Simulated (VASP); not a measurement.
# BaGa2H2 (P-3m1) in VASP: notebook

Runs on BaGa2H2. Level: r2SCAN. Tasks: single point.

Program: VASP 6.6.1. These are calculated values, not measurements. Logs are shortened: lines on timing, memory, paths and dates and some standing lists are left out, and cuts for length are marked.

## 1. The cell of the first run

The structure is trigonal, space group P-3m1 (No. 164). The conventional cell has a = 4.453 Å, b = 4.453 Å, c = 4.891 Å, α = 90.00°, β = 90.00°, γ = 120.00°. Within 3.5 Å of Ba (site symmetry -3m) lie 6 H at 2.65 Å and 6 Ga at 3.44 Å. Within 2.2 Å of Ga (site symmetry 3m) lie 1 H at 1.66 Å. Within 2.2 Å of H (site symmetry 3m) lie 1 Ga at 1.66 Å.

## 2. Single point, r2SCAN

The input, POSCAR:

```
BaGa2H2
1.0
    4.4526514716     -0.0000000029      0.0000000000
   -2.2263257333      3.8561092901      0.0000000000
    0.0000000000      0.0000000000      4.8912630700
Ba Ga H
1 2 2
Direct
    0.0000000000      0.0000000000      0.0000000000
    0.3333333333      0.6666666667      0.4681426506
    0.6666666667      0.3333333333      0.5318573494
    0.3333333333      0.6666666667      0.1278084816
    0.6666666667      0.3333333333      0.8721915184
```

The input, INCAR.step1:

```
PREC = Accurate
ENCUT = 520
ISMEAR = -1
SIGMA = 0.1
LREAL = False
LASPH = True
NELM = 60
NBANDS = 27
GGA = PE
ALGO = Normal
EDIFF = 1E-4
LWAVE = True
LCHARG = False
```

The input, INCAR.step2:

```
PREC = Accurate
ENCUT = 520
EDIFF = 1E-6
ISMEAR = -1
SIGMA = 0.1
LREAL = False
LASPH = True
NELM = 60
ALGO = Normal
ISIF = 2
LWAVE = False
LCHARG = True
METAGGA = R2SCAN
LMIXTAU = True
LELF = True
LVHAR = True
NBANDS = 27
ISTART = 1
```

The input, KPOINTS:

```
Automatic mesh
0
Gamma
  9 9 7
```

Potentials or basis: VASP PAW PBE potentials, release 64 (Ba_sv, Ga_d, H).

On the command line:

```bash
> cat potpaw_PBE.64/Ba_sv/POTCAR potpaw_PBE.64/Ga_d/POTCAR potpaw_PBE.64/H/POTCAR > POTCAR
> cp INCAR.step1 INCAR
> mpirun -np 1 vasp_std > vasp.out
> cp INCAR.step2 INCAR
> mpirun -np 1 vasp_std > vasp.out
```

OUTCAR:

```text
PREC = Accurate
   ENCUT = 520
   EDIFF = 1E-6
   ISMEAR = -1
   LREAL = False
   LASPH = True
   NELM = 60
   ISIF = 2
   METAGGA = R2SCAN
   ISTART = 1

 ion  position               nearest neighbor table
   1  0.000  0.000  0.000-   4 2.65   5 2.65   5 2.65   4 2.65   5 2.65   4 2.65   2 3.44   3 3.44
                             2 3.44   3 3.44   3 3.44   2 3.44   3 3.66   2 3.66   3 3.66   2 3.66
   2  0.333  0.667  0.468-   4 1.66   3 2.59   3 2.59   3 2.59   1 3.44   1 3.44   1 3.44   1 3.66
                             1 3.66   1 3.66
   3  0.667  0.333  0.532-   5 1.66   2 2.59   2 2.59   2 2.59   1 3.44   1 3.44   1 3.44   1 3.66
                             1 3.66   1 3.66
   4  0.333  0.667  0.128-   2 1.66   1 2.65   1 2.65   1 2.65
   5  0.667  0.333  0.872-   3 1.66   1 2.65   1 2.65   1 2.65

  LATTYP: Found a hexagonal cell.
 ALAT       =     4.4526514716
 C/A-ratio  =     1.0985057109

  Lattice vectors:

 A1 = (   4.4526514716,  -0.0000000029,   0.0000000000)
 A2 = (  -2.2263257333,   3.8561092901,   0.0000000000)
 A3 = (   0.0000000000,   0.0000000000,   4.8912630700)

Analysis of symmetry for initial positions (statically):
=====================================================================
 Subroutine PRICEL returns:
 Original cell was already a primitive cell.

 Routine SETGRP: Setting up the symmetry group for a
 hexagonal supercell.

 Subroutine GETGRP returns: Found 12 space group operations
 (whereof 12 operations were pure point group operations)
 out of a pool of 24 trial point group operations.

The static configuration has the point symmetry D_3d.

Analysis of symmetry for dynamics (positions and initial velocities):
=====================================================================
 Subroutine PRICEL returns:
 Original cell was already a primitive cell.

 Routine SETGRP: Setting up the symmetry group for a
 hexagonal supercell.

 Subroutine GETGRP returns: Found 12 space group operations
 (whereof 12 operations were pure point group operations)
 out of a pool of 24 trial point group operations.

The dynamic configuration has the point symmetry D_3d.

 Subroutine INISYM returns: Found 12 space group operations
 (whereof 12 operations are pure point group operations),
 and found     1 'primitive' translations

----------------------------------------------------------------------------------------

                                     Primitive cell

  volume of cell :      83.9826

  direct lattice vectors                    reciprocal lattice vectors
     4.452651472 -0.000000003  0.000000000     0.224585285  0.129664375  0.000000000
    -2.226325733  3.856109290  0.000000000     0.000000000  0.259328750  0.000000000
     0.000000000  0.000000000  4.891263070     0.000000000  0.000000000  0.204446170

  length of vectors
     4.452651472  4.452651472  4.891263070     0.259328750  0.259328750  0.204446170

  position of ions in fractional coordinates (direct lattice)
     0.000000000  0.000000000  0.000000000
     0.333333333  0.666666667  0.468142651
     0.666666667  0.333333333  0.531857349
     0.333333333  0.666666667  0.127808482
     0.666666667  0.333333333  0.872191518

  ion indices of the primitive-cell ions
   primitive index   ion index
                 1           1
                 2           2
                 3           3
                 4           4
                 5           5

----------------------------------------------------------------------------------------

 KPOINTS: Automatic mesh

Automatic generation of k-mesh.
 Grid dimensions read from file:
 generate k-points for:    9    9    7

 Generating k-lattice:

  Cartesian coordinates                     Fractional coordinates (reciprocal lattice)
     0.024953921  0.014407153  0.000000000     0.111111111  0.000000000  0.000000000
     0.000000000  0.028814306  0.000000000    -0.000000000  0.111111111  0.000000000
     0.000000000  0.000000000  0.029206596     0.000000000  0.000000000  0.142857143

  Length of vectors
     0.028814306  0.028814306  0.029206596

  Shift w.r.t. Gamma in fractional coordinates (k-lattice)
     0.000000000  0.000000000  0.000000000

 Subroutine IBZKPT returns following result:
 ===========================================

 Found     69 irreducible k-points:

 Following reciprocal coordinates:
            Coordinates               Weight
  0.000000  0.000000  0.000000      1.000000
  0.111111  0.000000  0.000000      6.000000
  0.222222  0.000000  0.000000      6.000000
  0.333333  0.000000  0.000000      6.000000
  0.444444  0.000000  0.000000      6.000000
  0.111111  0.111111  0.000000      6.000000
[... 16 lines left out ...]
  0.222222  0.111111  0.142857     12.000000
 -0.111111  0.333333  0.142857     12.000000
 [... further k-points ...]
   k-points           NKPTS =     69   k-points in BZ     NKDIM =     69   number of bands    NBANDS=     27
   number of dos      NEDOS =    301   number of ions     NIONS =      5
   total plane-waves  NPLWV =  46656
   dimension x,y,z NGX =    36 NGY =   36 NGZ =   36
   dimension x,y,z NGXF=    72 NGYF=   72 NGZF=   72
   ions per type =               1   2   2
   NGX,Y,Z   is equivalent  to a cutoff of  13.44, 13.44, 12.24 a.u.
   NGXF,Y,Z  is equivalent  to a cutoff of  26.88, 26.88, 24.47 a.u.
 SYSTEM =  unknown system
   PREC   = accura    normal or accurate (medium, high low for compatibility)
   ISTART =      1    job   : 0-new  1-cont  2-samecut
   ICHARG =      0    charge: 1-file 2-atom 10-const
   ISPIN  =      1    spin polarized calculation?
   LNONCOLLINEAR =      F non collinear calculations
   LSORBIT =      F    spin-orbit coupling
   LASPH  =      T    aspherical Exc in radial PAW
   ENCUT  =  520.0 eV  38.22 Ry    6.18 a.u.   8.28  8.28  9.09*2*pi/ulx,y,z
   NELM   =     60;   NELMIN=  2; NELMDL=  0     # of ELM steps
   EDIFF  = 0.1E-05   stopping-criterion for ELM
   LREAL  =      F    real-space projection
   EDIFFG = 0.1E-04   stopping-criterion for IOM
   NSW    =      0    number of steps for IOM
   IBRION =     -1    ionic relax: 0-MD 1-quasi-New 2-CG
   NFREE  =      0    steps in history (QN), initial steepest desc. (CG)
   ISIF   =      2    stress and relaxation
   ISYM   =      2    0-nonsym 1-usesym 2-fastsym
   POTIM  = 0.5000    time-step for ionic-motion
   TEBEG  =    0.0;   TEEND  =   0.0 temperature during run
   PSTRESS=    0.0 pullay stress
   NELECT =      38.0000    total number of electrons
   NUPDOWN=      -1.0000    fix difference up-down
   EMIN   =  10.00;   EMAX   =-10.00  energy-range for DOS
   EFERMI =   0.00;   METHOD = LEGACY
   ISMEAR =    -1;   SIGMA  =   0.10  broadening in eV -4-tet -1-fermi 0-gaus
   EFERMI_NEDOS =   21; number of points for ismear=-14 and -15
   IALGO  =     38    algorithm
   IMIX   =      4    mixing-type and parameters
     AMIX     =   0.40;   BMIX     =  1.00
     AMIX_MAG =   1.60;   BMIX_MAG =  1.00
  volume/ion in A,a.u.               =      16.80       113.35
  Fermi-wavevector in a.u.,A,eV,Ry     =   1.256820  2.375045 21.491708  1.579596
  Thomas-Fermi vector in A             =   2.390509
   LORBIT       =      0    0 simple, 1 ext, 2 COOP (PROOUT), +10 PAW based schemes
   METAGGA = R2SCAN    functional components
   LHFCALC =     F    Hartree Fock is set to
   AEXX    =    0.0000 exact exchange contribution
   IVDW    =     0    specifies the selected vdW correction
   LEPSILON=     F    determine dielectric tensor
   LRPA    =     F    only Hartree local field effects (RPA)
 non-spin polarized calculation
  energy-cutoff  :      520.00
  volume of cell :       83.98
 maximum number of plane-waves:      2280
 NGX is ok and might be reduce to    36
   NGX = 17   NGY = 17   NGZ = 19

 number of electron      38.0000012 magnetization

 Free energy of the ion-electron system (eV)
  ---------------------------------------------------
  ext. energy  EPLUGINS =         0.00000000
  ---------------------------------------------------
  free energy    TOTEN  =       -58.86960417 eV

  energy without entropy =      -58.86158132  energy(sigma->0) =      -58.86559275

 E-fermi :   3.9588     XC(G=0): -10.5732

 val. band max:        3.8476683800   @ k =   0.4444   0.0000   0.0000
 cond. band min:       4.1258462763   @ k =   0.3333   0.0000   0.1429
 fundamental gap:      0.2781778963
 Fermi energy:         3.9587879307

 k-point     1 :       0.0000    0.0000    0.0000
  band No.  band energies     occupation
      1     -24.9613      2.00000
      2     -11.4017      2.00000
      3     -11.2530      2.00000
      4     -11.2530      2.00000
      5     -11.2482      2.00000
      6     -11.2482      2.00000
[... 19 lines left out ...]
     26       8.4261      0.00000
     27       8.4261      0.00000

 k-point     2 :       0.1111    0.0000    0.0000
  band No.  band energies     occupation
      1     -24.9565      2.00000
      2     -11.4008      2.00000
      3     -11.2818      2.00000
      4     -11.2777      2.00000
      5     -11.2398      2.00000
      6     -11.2380      2.00000
[... 19 lines left out ...]
     26       8.6642      0.00000
     27       9.3123      0.00000

 k-point     3 :       0.2222    0.0000    0.0000
  band No.  band energies     occupation
      1     -24.9442      2.00000
      2     -11.3990      2.00000
      3     -11.3237      2.00000
      4     -11.3087      2.00000
      5     -11.2438      2.00000
      6     -11.2297      2.00000
[... 19 lines left out ...]
     26       9.5896      0.00000
     27      10.7463      0.00000

 k-point     4 :       0.3333    0.0000    0.0000
  band No.  band energies     occupation
      1     -24.9302      2.00000
      2     -11.3976      2.00000
      3     -11.3590      2.00000
      4     -11.3332      2.00000
      5     -11.2524      2.00000
      6     -11.2262      2.00000
[... 19 lines left out ...]
     26      10.6447      0.00000
     27      11.0204      0.00000

 k-point     5 :       0.4444    0.0000    0.0000
  band No.  band energies     occupation
      1     -24.9211      2.00000
      2     -11.3967      2.00000
      3     -11.3793      2.00000
      4     -11.3462      2.00000
      5     -11.2584      2.00000
      6     -11.2279      2.00000
[... 19 lines left out ...]
     26      10.9935      0.00000
     27      12.7181      0.00000

 k-point     6 :       0.1111    0.1111    0.0000
  band No.  band energies     occupation
      1     -24.9479      2.00000
      2     -11.3994      2.00000
      3     -11.3079      2.00000
      4     -11.3069      2.00000
      5     -11.2465      2.00000
      6     -11.2259      2.00000
[... 444 lines left out ...]
      1     -24.9201      2.00000
      2     -11.3918      2.00000
      3     -11.3804      2.00000
      4     -11.3453      2.00000
      5     -11.2648      2.00000
      6     -11.2205      2.00000
[... 19 lines left out ...]
     26      11.0280      0.00000
     27      12.0203      0.00000

 k-point    22 :       0.1111    0.1111    0.1429
  band No.  band energies     occupation
      1     -24.9467      2.00000
      2     -11.3966      2.00000
      3     -11.3103      2.00000
      4     -11.3058      2.00000
      5     -11.2470      2.00000
      6     -11.2270      2.00000
[... 19 lines left out ...]
     26       9.1590      0.00000
     27      10.2390      0.00000

 k-point    23 :       0.2222    0.1111    0.1429
  band No.  band energies     occupation
      1     -24.9337      2.00000
      2     -11.3943      2.00000
      3     -11.3467      2.00000
      4     -11.3314      2.00000
      5     -11.2577      2.00000
      6     -11.2180      2.00000
[... 19 lines left out ...]
     26      10.1072      0.00000
     27      10.9746      0.00000

 k-point    24 :      -0.1111    0.3333    0.1429
  band No.  band energies     occupation
      1     -24.9337      2.00000
      2     -11.3948      2.00000
      3     -11.3488      2.00000
      4     -11.3288      2.00000
      5     -11.2594      2.00000
      6     -11.2165      2.00000
[... 19 lines left out ...]
     26       9.5611      0.00000
     27      10.9516      0.00000

 [... further k-points ...]

------------------------ aborting loop because EDIFF is reached ----------------------------------------

  FORCE on cell =-STRESS in cart. coord.  units (eV):
  Direction    XX          YY          ZZ          XY          YZ          ZX
  --------------------------------------------------------------------------------------
  -------------------------------------------------------------------------------------
  Total        1.5693836      1.5693836      1.1527050     -0.0000000     -0.0000000      0.0000000
  in kB       29.9399190     29.9399190     21.9907327     -0.0000000     -0.0000000      0.0000000
  external PRESSURE =      27.2901902 kB  Pullay stress =       0.0000000 kB

 VOLUME and BASIS-vectors are now :
 -----------------------------------------------------------------------------
  energy-cutoff  :      520.00
  volume of cell :       83.98
      direct lattice vectors                 reciprocal lattice vectors
     4.452651472 -0.000000003  0.000000000     0.224585285  0.129664375  0.000000000
    -2.226325733  3.856109290  0.000000000     0.000000000  0.259328750  0.000000000
     0.000000000  0.000000000  4.891263070     0.000000000  0.000000000  0.204446170

 POSITION                                       TOTAL-FORCE (eV/Angst)
 -----------------------------------------------------------------------------------
      0.00000      0.00000      0.00000        -0.000000      0.000000      0.000000
      0.00000      2.57074      2.28981        -0.000000     -0.000000      0.017248
      2.22633      1.28537      2.60145         0.000000      0.000000     -0.017248
      0.00000      2.57074      0.62514        -0.000000      0.000000     -0.004051
      2.22633      1.28537      4.26612        -0.000000      0.000000      0.004051
 -----------------------------------------------------------------------------------
    total drift:                                0.000000     -0.000000      0.000000

  FREE ENERGIE OF THE ION-ELECTRON SYSTEM (eV)
  ---------------------------------------------------
  free  energy   TOTEN  =       -58.8696041748 eV

  energy  without entropy=      -58.8615813167  energy(sigma->0) =      -58.86559275
```

Wall time 3.6 min (1 thread of Intel Xeon 6975P-C (Granite Rapids), shared host); peak memory 0.32 GiB.

What came out:

```yaml
Free_energy: -58.8696 eV
Pressure: 2.7 GPa
Largest_force: 0.017 eV/Å
Band_gap_on_the_k_mesh: zero (bands 19 and 20 overlap by 0.40 eV)
```

Forces in eV/Å, atoms in the order of the input:
```
Ba   0.000  0.000  0.000
Ga   0.000  0.000  0.017
Ga   0.000  0.000 -0.017
H    0.000  0.000 -0.004
H    0.000  0.000  0.004
```

Stress tensor (GPa, compression positive):
```
2.99 0.00 0.00
0.00 2.99 0.00
0.00 0.00 2.20
```

Caveat: the PAW data sets were made with another functional, which shifts forces and pressure a little; spin-orbit coupling is left out, which moves the levels of the heavy elements.

## 3. Single point, r2SCAN

This run uses another cell than the first one, of 17.15 Å³/atom.

The input, POSCAR:

```
BaGa2H2
1.0
    4.4833603780      0.0000000000      0.0000000000
   -2.2416801890      3.8827039817      0.0000000000
    0.0000000000      0.0000000000      4.9249969900
Ba Ga H
1 2 2
Direct
    0.0000000000      0.0000000000      0.0000000000
    0.3333333333      0.6666666667      0.4680498698
    0.6666666667      0.3333333333      0.5319501302
    0.3333333333      0.6666666667      0.1293196586
    0.6666666667      0.3333333333      0.8706803414
```

The input, INCAR.step1:

```
SYSTEM = BaGa2H2
PREC = Accurate
ENCUT = 520
ISMEAR = -1
SIGMA = 0.1
LREAL = .FALSE.
LASPH = .TRUE.
NELM = 60
NBANDS = 27
GGA = PE
ALGO = Normal
EDIFF = 1E-4
LWAVE = .TRUE.
LCHARG = .FALSE.
```

The input, INCAR.step2:

```
SYSTEM = BaGa2H2
PREC = Accurate
ENCUT = 520
EDIFF = 1E-7
ISMEAR = -1
SIGMA = 0.1
LREAL = .FALSE.
LASPH = .TRUE.
NELM = 60
ALGO = Normal
ISIF = 2
LWAVE = .FALSE.
LCHARG = .TRUE.
METAGGA = R2SCAN
LMIXTAU = .TRUE.
LELF = .TRUE.
LVHAR = .TRUE.
NBANDS = 27
ISTART = 1
```

The input, KPOINTS:

```
regular mesh
0
G
  9 9 7
  0 0 0
```

Potentials or basis: VASP PAW PBE potentials, release 64 (Ba_sv, Ga_d, H).

On the command line:

```bash
> cat potpaw_PBE.64/Ba_sv/POTCAR potpaw_PBE.64/Ga_d/POTCAR potpaw_PBE.64/H/POTCAR > POTCAR
> cp INCAR.step1 INCAR
> mpirun -np 1 vasp_std > vasp.out
> cp INCAR.step2 INCAR
> mpirun -np 1 vasp_std > vasp.out
```

It took 4.6 min on 1 thread of Intel Xeon 6975P-C (Granite Rapids), shared host; peak memory 0.34 GiB.

The run converged. Its results:

* Free energy: -58.8928 eV
* Pressure: 1.5 GPa
* Largest force: 0.031 eV/Å
* Band gap on the k mesh: zero (bands 19 and 20 overlap by 0.36 eV)

Forces in eV/Å, atoms in the order of the input:
```
Ba   0.000  0.000  0.000
Ga   0.000  0.000  0.031
Ga   0.000  0.000 -0.031
H    0.000  0.000 -0.002
H    0.000  0.000  0.002
```

Stress tensor (GPa, compression positive):
```
1.65 0.00 0.00
0.00 1.65 0.00
0.00 0.00 1.32
```

Levels at points of the mesh, in eV from the Fermi level:
| k point | band 16 | band 17 | band 18 | band 19 | band 20 | band 21 | band 22 | band 23 |
| --- | --- | --- | --- | --- | --- | --- | --- | --- |
| (0.00, 0.00, 0.00) | -5.09 | -3.64 | -0.55 | -0.55 | 0.47 | 3.81 | 3.98 | 3.98 |

Caveat: the PAW data sets were made with another functional, which shifts forces and pressure a little; spin-orbit coupling is left out, which moves the levels of the heavy elements.

The gap in the log of VASP goes by the Fermi energy; the results here count the filled bands.